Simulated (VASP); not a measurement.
# Settings for Cu: band structure

Cu, Fm-3m (no. 225), 1 atom in the cell. LAK; PAW potentials Cu (PBE set). VASP 6.6.1.

Wanted: band energies at the path's corners within 0.02 eV.

What the run is for: bands; Accuracy asked: standard; Route: KPOINTS_OPT.

Band energies at the path's corners: counted from the Fermi level of the mesh, whose own shifts they hold.

POSCAR:
```
Cu
1.0
    0.0000000000      1.8075000000      1.8075000000
    1.8075000000      0.0000000000      1.8075000000
    1.8075000000      1.8075000000      0.0000000000
Cu
1
Direct
    0.0000000000      0.0000000000      0.0000000000
```

The series start from Plane-wave cutoff (eV): 340; Smearing width (eV): 0.07; k-point mesh: 14 × 14 × 14; Electronic threshold (eV): 1e-6; Precision mode (PREC): Accurate; Bands in all (NBANDS): 20; Aspherical gradient terms in the spheres (LASPH): yes; Highest l that the mixer handles (LMAXMIX): 4. Each series keeps the choices made before it, and each single choice may use up half of a tolerance.

## Plane-wave cutoff (eV)

| Plane-wave cutoff (eV) | Band energies at the path's corners, largest deviation (eV) | Time (s) |
|---|---|---|
| 240 | 0.122 | 42 |
| 300 | 0.024 | 44 |
| 340 | 0.014 | 64 |
| 380 | 0.012 | 56 |
| 470 | 0.019 | 138 |
| 590 (reference) | 0.000 | 171 |

Chosen: 590; the next looser run is off by more than half of the tolerance, so convergence isn't shown beyond this value.

## Smearing width (eV)

| Smearing width (eV) | Band energies at the path's corners, largest deviation (eV) | Time (s) |
|---|---|---|
| 0.3 | 0.005 | 168 |
| 0.2 | 0.018 | 166 |
| 0.15 | 0.022 | 168 |
| 0.1 | 0.020 | 166 |
| 0.07 | 0.017 | 171 |
| 0.04 (reference) | 0.000 | 168 |

Chosen: 0.04; the next looser run is off by more than half of the tolerance, so convergence isn't shown beyond this value.

These runs use the 14 × 14 × 14 mesh.

## k-point mesh

| k-point mesh | Band energies at the path's corners, largest deviation (eV) | Time (s) |
|---|---|---|
| 6 × 6 × 6 | 0.130 | 70 |
| 7 × 7 × 7 | 0.246 | 74 |
| 9 × 9 × 9 | 0.124 | 99 |
| 11 × 11 × 11 | 0.138 | 120 |
| 14 × 14 × 14 | 0.082 | 168 |
| 17 × 17 × 17 | 0.065 | 231 |
| 21 × 21 × 21 (reference) | 0.000 | 376 |

Chosen: 21 × 21 × 21; the next looser run is off by more than half of the tolerance, so convergence isn't shown beyond this value.

## Electronic threshold (eV)

| Electronic threshold (eV) | Band energies at the path's corners, largest deviation (eV) | Time (s) |
|---|---|---|
| 0.001 | 0.008 | 271 |
| 0.0001 | 0.002 | 308 |
| 1e-5 | 0.000 | 349 |
| 1e-6 | 0.000 | 376 |
| 1e-7 (reference) | 0.000 | 425 |

Chosen: 0.001, the loosest value from which every tighter one stays within half of the tolerance.

## Precision mode (PREC)

| Precision mode (PREC) | Band energies at the path's corners, largest deviation (eV) | Time (s) |
|---|---|---|
| SingleN | 0.020 | 85 |
| Normal | 0.006 | 86 |
| Accurate (reference) | 0.000 | 271 |

Chosen: Normal.

## Bands in all (NBANDS)

| Bands in all (NBANDS) | Band energies at the path's corners, largest deviation (eV) | Time (s) |
|---|---|---|
| 11 | 0.004 | 48 |
| 12 | 0.004 | 53 |
| 13 | 0.004 | 56 |
| 15 | 0.004 | 66 |
| 20 | 0.004 | 86 |
| 30 (reference) | 0.000 | 132 |

Chosen: 11.

## Aspherical gradient terms in the spheres (LASPH)

| Aspherical gradient terms in the spheres (LASPH) | Band energies at the path's corners, largest deviation (eV) | Time (s) |
|---|---|---|
| no | 0.050 | 44 |
| yes (reference) | 0.000 | 48 |

Chosen: yes; the one before it in the list is off by more than half of the tolerance.

## Highest l that the mixer handles (LMAXMIX)

| Highest l that the mixer handles (LMAXMIX) | Band energies at the path's corners, largest deviation (eV) | Time (s) |
|---|---|---|
| 2 | 0.001 | 48 |
| 4 | 0.000 | 48 |
| 6 (reference) | 0.000 | 50 |

Chosen: 2.

## All choices together

| Input | Band energies at the path's corners, largest deviation (eV) | Time (s) |
|---|---|---|
| the program's defaults (naive) | 0.244 | 8.1 |
| chosen settings | 0.008 | 48 |
| reference settings throughout | 0.000 | 618 |

The chosen settings stay within the tolerance of the reference run, but the reference itself isn't shown to be converged in: Plane-wave cutoff (eV), Smearing width (eV), k-point mesh.

## The input

INCAR:
```
METAGGA = LAK ; ISMEAR = 0
SIGMA = 0.04 ; LWAVE = F
LCHARG = F ; NBANDS = 11
PREC = Normal ; LASPH = T
LREAL = F ; ALGO = Normal
EDIFF = 0.001 ; NELM = 120
GGA_COMPAT = F ; ENCUT = 590
LMAXMIX = 2 ; LMIXTAU = T
```

KPOINTS:
```
Automatic mesh
0
Gamma
  21 21 21
  0 0 0
```

KPOINTS_OPT:
```
path GXWKGLUWLK,UX
12
line-mode
reciprocal
 0.0000000000  0.0000000000  0.0000000000  G
 0.5000000000  0.0000000000  0.5000000000  X

 0.5000000000  0.0000000000  0.5000000000  X
 0.5000000000  0.2500000000  0.7500000000  W

 0.5000000000  0.2500000000  0.7500000000  W
 0.3750000000  0.3750000000  0.7500000000  K

 0.3750000000  0.3750000000  0.7500000000  K
 0.0000000000  0.0000000000  0.0000000000  G

 0.0000000000  0.0000000000  0.0000000000  G
 0.5000000000  0.5000000000  0.5000000000  L

 0.5000000000  0.5000000000  0.5000000000  L
 0.6250000000  0.2500000000  0.6250000000  U

 0.6250000000  0.2500000000  0.6250000000  U
 0.5000000000  0.2500000000  0.7500000000  W

 0.5000000000  0.2500000000  0.7500000000  W
 0.5000000000  0.5000000000  0.5000000000  L

 0.5000000000  0.5000000000  0.5000000000  L
 0.3750000000  0.3750000000  0.7500000000  K

 0.6250000000  0.2500000000  0.6250000000  U
 0.5000000000  0.0000000000  0.5000000000  X
```

Commands:
```
cat potpaw_PBE.64/Cu/POTCAR > POTCAR
mpirun -np 1 vasp_std > vasp.out
```

The chosen input took VASP 6.6.1 48 s on 1 core (Intel Xeon Platinum 8259CL @ 2.50GHz (Skylake/Cascade Lake)), a shared host.

## An input that fails: fixed density asked without a density file (and a path of k points in place of the mesh)

VASP's message: ERROR: charge density could not be read from file CHGCAR for ICHARG>10.

Changes against the starting input:
```
- NELM = 120
+ NELM = 73
+ ICHARG = 11
```
